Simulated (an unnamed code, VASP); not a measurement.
# HfS2: VASP beside the unnamed code

Wanted: the spread between two codes on one cell, functional and k mesh. The cell is taken from a series of VASP runs on this material, whose earlier steps may have relaxed, scaled or displaced it; both programs get it as it stands.

Program: the unnamed code. Level of theory: plane waves, with VASP 6.6.1 beside it; zone-centre phonons at PBE. Results are calculated unless marked as measured.

### 1. Starting point

Symmetry: P-3m1, No. 164, trigonal system. Conventional cell: a = 3.640 Å, b = 3.640 Å, c = 6.056 Å, α = 90.00°, β = 90.00°, γ = 120.00°. Nearest to Hf lie 6 S at 2.55 Å. Nearest to S lie 3 Hf at 2.55 Å. Farther neighbours and most contacts between anions are not listed.

Coordinates:

```cif
data_structure
_symmetry_space_group_name_H-M 'P-3m1'
_symmetry_Int_Tables_number 164
_cell_length_a 3.6397
_cell_length_b 3.6397
_cell_length_c 6.0556
_cell_angle_alpha 90.000
_cell_angle_beta 90.000
_cell_angle_gamma 120.000
_cell_volume 69.47
loop_
_atom_site_label
_atom_site_type_symbol
_atom_site_symmetry_multiplicity
_atom_site_Wyckoff_symbol
_atom_site_fract_x
_atom_site_fract_y
_atom_site_fract_z
_atom_site_occupancy
Hf1 Hf 1 a 0.00000 0.00000 0.00000 1
S1 S 2 d 0.66667 0.33333 0.76183 1
```

### 2. The unnamed code: zone-centre phonons, PBE

The unnamed code runs on its default PAW (the set named soft_2) files.

Second derivatives magnify differences that forces hide, and they need a tight electronic threshold.

File input.yaml:

```yaml
crystal:
  lattice:
    - [3.639664, 0.0, 0.0]
    - [-1.819832, 3.152042, 0.0]
    - [0.0, 0.0, 6.055562]
  atoms:
    - { symbol: Hf, position: [0.0, 0.0, 0.0] }
    - { symbol: S, position: [0.666667, 0.333333, 0.7618284402] }
    - { symbol: S, position: [0.333333, 0.666667, 0.2381715598] }
hamiltonian:
  xc: pbe
  pseudopotentials: { kind: paw }
kpoints:
  mp_grid: { grid: [12, 12, 8] }
scf:
  occupations: { method: fixed }
phonons:
  method: dfpt
  qpoints: [[0, 0, 0]]
  dielectric: true
  rigid_motions: translations
```

Run with:

```bash
$ dft run input.yaml --threads 4 --pin off --max-ram 9216MiB --backend cpu --events-out ev --progress --plain --runs-dir out
```

Numbers of over 12 decimals in the logs are rounded to 6 here.

The program printed:

```text
Warning: the atoms were moved onto the symmetric positions of the space group found under crystal.symmetry.tolerance 1.0e-5 (fractional; no operation is sought that the atoms, as they stand in a round, miss by more than twice it, and no atom is moved by as much as it), and the run uses the moved positions. Before a round's move an operation carried an atom to 3.64e-6 Å from where it should land, the largest such dist [...]
Engine: dft, aarch64-unknown-linux-gnu
Pseudopotentials: kind: paw
Pseudopotential: Hf, paw, valence charge 26, recommended cutoff 420 eV (normal), Hf.paw
Pseudopotential: S, paw, valence charge 6, recommended cutoff 420 eV (normal), S.paw
Functional definition: PBE
  parameter kappa = 0.804
  parameter beta = 0.066725
  exchange = pbe_x(kappa = kappa, mu = beta*pi^2/3)
  correlation = pbe_c(beta = beta)
Crystal: 3 atoms, lattice volume = 69.472 Å³
Basis set: ecut = 420 eV, 1317 PW (Γ), exchange–correlation on 50×50×90 points (8 copies of the dense FFT grid, shifted against one another)
Bands: 23, of which v1, the nominal top of the filled ones, is band 19 counted from 1 (18 counted from 0)
Symmetry: 12 space group operations
k-points: 320 of 1152 (irreducible under 2 space group operations, time reversal used)
Non-local potential: Hf, projectors of the file, l = 0: 3, l = 1: 2, l = 2: 2, l = 3: 3
Non-local potential: S, projectors of the file, l = 0: 2, l = 1: 2, l = 2: 2
PAW form: soft (Blöchl's): semilocal exchange-correlation on the pseudo side does not see the compensation charge
PAW one-centre angular grid: Hf, 590 points (default); XC on 64 Gauss nodes
PAW one-centre angular grid: S, 110 points (default); XC on 64 Gauss nodes
Initial density: superposition of atomic densities (neutral atoms: chi_scale 0, normalization atom), corrected by the library's trained network
Initial wavefunctions: pseudopotential atomic-orbital guess
Functional: x = pbe(κ = 0.804, μ = 0.219515), c = pbe(β = 0.066725)
SCF iter   1: F=—  HF=-17530.192381 eV  |F-HF|=—  |Δ(HF+E_count)|=         —  Δρ=1.37e-3  dr2=6.84e-4  ethr=1.77e-3  ⟨swp⟩=5.0  Hψ=27913  notcnv=0  defer=611
preconditioner: auto → Resta (q_TF=auto, 2.467 Å⁻¹)  ε∞=5.3  [insulator: Δε(μ)=1.156 eV  Ē_g=11.716 eV  n_scr=22 (ndim 8)  ℏωp=24.4 eV  f_vac=0.103  ε∞_Penn≈5.3]
SCF iter   2: F=—  HF=-17530.191903 eV  |F-HF|=—  |Δ(HF+E_count)|=   4.78e-4  Δρ=8.03e-4  dr2=2.46e-4  ethr=1.80e-6  ⟨swp⟩=2.8  Hψ=16842  notcnv=0  defer=635
SCF iter   3: F=—  HF=-17530.192250 eV  |F-HF|=—  |Δ(HF+E_count)|=   3.47e-4  Δρ=1.44e-4  dr2=2.70e-5  ethr=6.48e-7  ⟨swp⟩=2.0  Hψ=12648  notcnv=0  defer=634
SCF iter   4: F=—  HF=-17530.192234 eV  |F-HF|=—  |Δ(HF+E_count)|=   1.58e-5  Δρ=9.54e-5  dr2=1.56e-5  ethr=7.11e-8  ⟨swp⟩=2.2  Hψ=12262  notcnv=0  defer=1
SCF iter   5: F=—  HF=-17530.192240 eV  |F-HF|=—  |Δ(HF+E_count)|=   5.42e-6  Δρ=8.67e-5  dr2=1.08e-5  ethr=4.11e-8  ⟨swp⟩=2.0  Hψ=11809  notcnv=0
SCF iter   6: F=—  HF=-17530.192241 eV  |F-HF|=—  |Δ(HF+E_count)|=   1.26e-6  Δρ=2.51e-5  dr2=7.32e-7  ethr=2.85e-8  ⟨swp⟩=2.0  Hψ=9272  notcnv=0
SCF iter   7: F=—  HF=-17530.192240 eV  |F-HF|=—  |Δ(HF+E_count)|=   8.61e-7  Δρ=8.74e-6  dr2=1.09e-7  ethr=1.93e-9  ⟨swp⟩=2.0  Hψ=11677  notcnv=0
SCF iter   8: F=—  HF=-17530.192240 eV  |F-HF|=—  |Δ(HF+E_count)|=   4.15e-8  Δρ=1.81e-6  dr2=3.70e-9  ethr=2.87e-10  ⟨swp⟩=2.0  Hψ=9340  notcnv=0
SCF iter   9: F=—  HF=-17530.192240 eV  |F-HF|=—  |Δ(HF+E_count)|=   4.26e-9  Δρ=4.24e-7  dr2=1.94e-10  ethr=9.72e-12  ⟨swp⟩=2.0  Hψ=12098  notcnv=0
SCF iter  10: F=-17530.192240 eV  HF=-17530.192240 eV  |F-HF|=7.28e-12  |Δ(HF+E_count)|=  3.42e-10  Δρ=9.77e-8  dr2=7.02e-12  ethr=1.00e-12  ⟨swp⟩=7.3  Hψ=42014  notcnv=0
SCF 1 converged in 10 iterations: F = -17530.192240 eV  dr2 = 7.02e-12
  greatest PAW one-centre occupation: 0.999 electrons in one spin orbital (limit 2), on the Hf atom at site 0 (counted from 0), in its partial waves of l = 0
DFPT response loops at Γ: preconditioner auto → Resta (q_TF=auto, 2.467 Å⁻¹)  ε∞=7.2 (no band partly filled); β = 1.00, the filter's whole step (`scf.mixing.beta` (0.50) is not read by the response loops at its default; to damp them type it under 1.00, their step now; it binds the ground state too); Broyden in place of MSR1
── the response to a field inside a basis, on 12×12×8 k-points: an SCF that follows is theirs, and a resumed run solves both again ──
Bands: 20, of which v1, the nominal top of the filled ones, is band 19 counted from 1 (18 counted from 0)
k-points: 312 of 1152 (irreducible under 4 space group operations)
Initial density: handed on by an earlier stage of this run
Initial wavefunctions: pseudopotential atomic-orbital guess (no wavefunctions were taken with the density)
Eigensolver: Dense (312 Hₖ)
SCF iter   1: F=—  HF=-17530.187784 eV  |F-HF|=—  |Δ(HF+E_count)|=         —  Δρ=1.39e-4  dr2=2.11e-6  ethr=1.00e-1
preconditioner: auto → Resta (q_TF=auto, 2.467 Å⁻¹)  ε∞=6.9  [insulator: Δε(μ)=1.196 eV  Ē_g=10.047 eV  n_scr=22 (ndim 8)  ℏωp=24.4 eV  f_vac=0.104  ε∞_Penn≈6.9]
SCF iter   2: F=—  HF=-17530.187785 eV  |F-HF|=—  |Δ(HF+E_count)|=   6.51e-7  Δρ=8.05e-5  dr2=1.42e-6  ethr=5.56e-9
SCF iter   3: F=—  HF=-17530.187786 eV  |F-HF|=—  |Δ(HF+E_count)|=   6.27e-7  Δρ=4.49e-5  dr2=2.70e-7  ethr=3.73e-9
SCF iter   4: F=-17530.187786 eV  HF=-17530.187786 eV  |F-HF|=6.82e-8  |Δ(HF+E_count)|=   3.90e-7  Δρ=1.90e-5  dr2=6.32e-8  ethr=7.11e-10
SCF 1 converged in 4 iterations: F = -17530.187786 eV  dr2 = 6.32e-8
DFPT response loops at Γ: preconditioner auto → Resta (q_TF=auto, 2.467 Å⁻¹)  ε∞=7.1 (no band partly filled); β = 1.00, the filter's whole step (`scf.mixing.beta` (0.50) is not read by the response loops at its default; to damp them type it under 1.00, their step now; it binds the ground state too); Broyden in place of MSR1
SCF converged after 10 iterations
Free energy (F): -17530.192240 eV
Harris-Foulkes:  -17530.192240 eV  (|F-HF|=7.28e-12)
Internal energy: -17530.192240 eV  (E = F + TS)
E sigma→0 (E₀):  -17530.192240 eV
Fermi energy:    8.417948 eV
--- Per-component energies (eV) ---
  E_band       = -229.878195
  E_kinetic    = 633.958296
  E_local      = -8442.569236  (includes V_loc(G=0)·N_el)
  E_nonlocal   = -1186.908474
  E_hartree    = 3895.450305
  E_xc         = -493.954921
  E_vxc        = -440.588497  (∫ρ·V_xc dr)
  E_paw        = -8127.332748  (= ΣΔE_a)
  E_vpaw       = 1415.329210  (= ΣTr[D̂ρ^β])
  E_aug_tail   = 0.000002  (compensation charges beyond the density's cutoff)
  E_ewald      = -3808.835464
  E_smearing   = -0.000000  (= −TS)
  E_closure    = 0.000000  (closes the sum)
  Σ components = -17530.192240   (vs F -17530.192240, Δ=0.00e0)
--- Band table (eV; the first three rows and the last of 320) ---
  k-point 0: bands = [... 15 lower, 5.7186, 8.3763, 8.4022, 8.4022, 10.4566, 10.4566, 11.0895, 13.8987]
  k-point 1: bands = [... 15 lower, 5.7225, 8.1479, 8.3883, 8.3883, 10.4521, 10.4521, 11.1568, 13.9794]
  k-point 2: bands = [... 15 lower, 5.7322, 7.6212, 8.3551, 8.3551, 10.4414, 10.4414, 11.2661, 14.0895]
  k-point 319: bands = [... 15 lower, 5.7549, 6.2111, 6.5511, 7.1793, 11.0285, 11.2911, 12.5038, 13.8523]
--- Phonons (Γ-DFPT): 4 representative perturbations + reference, on 320 of 1152 k-points (Σ response iterations 15) ---
  k mesh reduced under 2 symmetry operations, with k and −k counted as one. Each operation leaves every solved perturbation unchanged. A smaller set is not considered because the run solves the response to a homogeneous field
  ASR residual: 2.621e-5 → 0.000e0 eV/Å²; symmetrization residual: 4.968e-6 eV/Å²
  ASR residual per site (eV/Å²): 1.72e-5 2.62e-5 2.62e-5
  Γ frequencies (cm⁻¹): 0.00 0.00 0.00 147.85 147.85 254.64 254.64 299.89 320.43
  ε∞ (high-frequency dielectric tensor):
        9.809907    -0.000000     0.000000
       -0.000000     9.809907     0.000000
        0.000000     0.000000     4.643154
  ε⁰ (static dielectric tensor: ions relaxed, cell fixed):
       40.709925    -0.000000     0.000000
       -0.000000    40.709925     0.000000
        0.000000     0.000000     5.148845
  ε⁰ − ε∞ (ionic part):
       30.900018    -0.000000     0.000000
       -0.000000    30.900018     0.000000
        0.000000     0.000000     0.505692
  softest optical mode at Γ: 147.85 cm⁻¹; the repairs (sum rule, projections) moved no ω² at Γ by more than (0.78 cm⁻¹)²
  Born effective charges Z* (e; rows j = field, columns β = displacement):
    site 0:
         6.70708   -0.00000   -0.00000
        -0.00000    6.70708    0.00000
         0.00000    0.00000    1.74042
    site 1:
        -3.35354    0.00000    0.00000
         0.00000   -3.35354   -0.00000
        -0.00000   -0.00000   -0.87021
    site 2:
        -3.35354    0.00000    0.00000
         0.00000   -3.35354   -0.00000
        -0.00000   -0.00000   -0.87021
  Z* charge neutrality: 2.615e-3 e pre-enforcement
  solved inside a basis spanned on kpoints, on 12×12×8 k-points, its susceptibility summed on 16×16×8: ε∞ is read to err by 3.4e-2, Z* by 4.1e-2 e (field_mesh: kpoints solves on kpoints); Z* is corrected for what the basis lacks
  optical modes at Γ without the LO–TO term, one row a degenerate level:
      ω (cm⁻¹)  modes    IR ((D/Å)²/amu)
        147.85      2            44.0011
        254.64      2             0.0000
        299.89      1             1.4814
        320.43      1             0.0000
  optical modes at Γ + LO–TO along q̂ = [1.0000, 0.0000, 0.0000]:
      ω (cm⁻¹)  modes    IR ((D/Å)²/amu)
        147.85      1            22.0005
        254.64      2             0.0000
[...]
optical modes at Γ + LO–TO along q̂ = [0.0000, 1.0000, 0.0000]:
      ω (cm⁻¹)  modes    IR ((D/Å)²/amu)
[...]
254.64      2             0.0000
        299.89      1             1.4814
        301.18      1            22.0005
        320.43      1             0.0000
  optical modes at Γ + LO–TO along q̂ = [0.0000, 0.0000, 1.0000]:
      ω (cm⁻¹)  modes    IR ((D/Å)²/amu)
        147.85      2            44.0011
        254.64      2             0.0000
        315.80      1             1.4814
        320.43      1             0.0000
--- Phonons (arbitrary-q DFPT): 1 explicit q-point ---
  q = [0, 0, 0] (of the zone-centre solve; hermiticity 3.83e-7, symmetrization 1.71e-7): -0.00 -0.00 -0.00 147.85 147.85 254.64 254.64 299.89 320.43
  sum rule: each row above includes the acoustic sum rule's correction from the zone centre's row sums; it moved no ω² by more than (0.47 cm⁻¹)²
```

It took 5.1 min on 4 threads of Arm Neoverse N1, shared host; peak memory 2.2 GiB.

(Continued in part 2 of 3.)

[Lines on the potential files, build, host, timing and source positions are cut from VASP's logs without a mark.]

[Logs are printed without paths, hosts, clocks, repeated set-up lines and the standing remarks that a program may print on its own settings, such as how far it seeks lower states.]

[Hosts, paths, dates, database ids (printed as entryN), source tags and the programs' standing remarks are cut or masked in the printed files.]
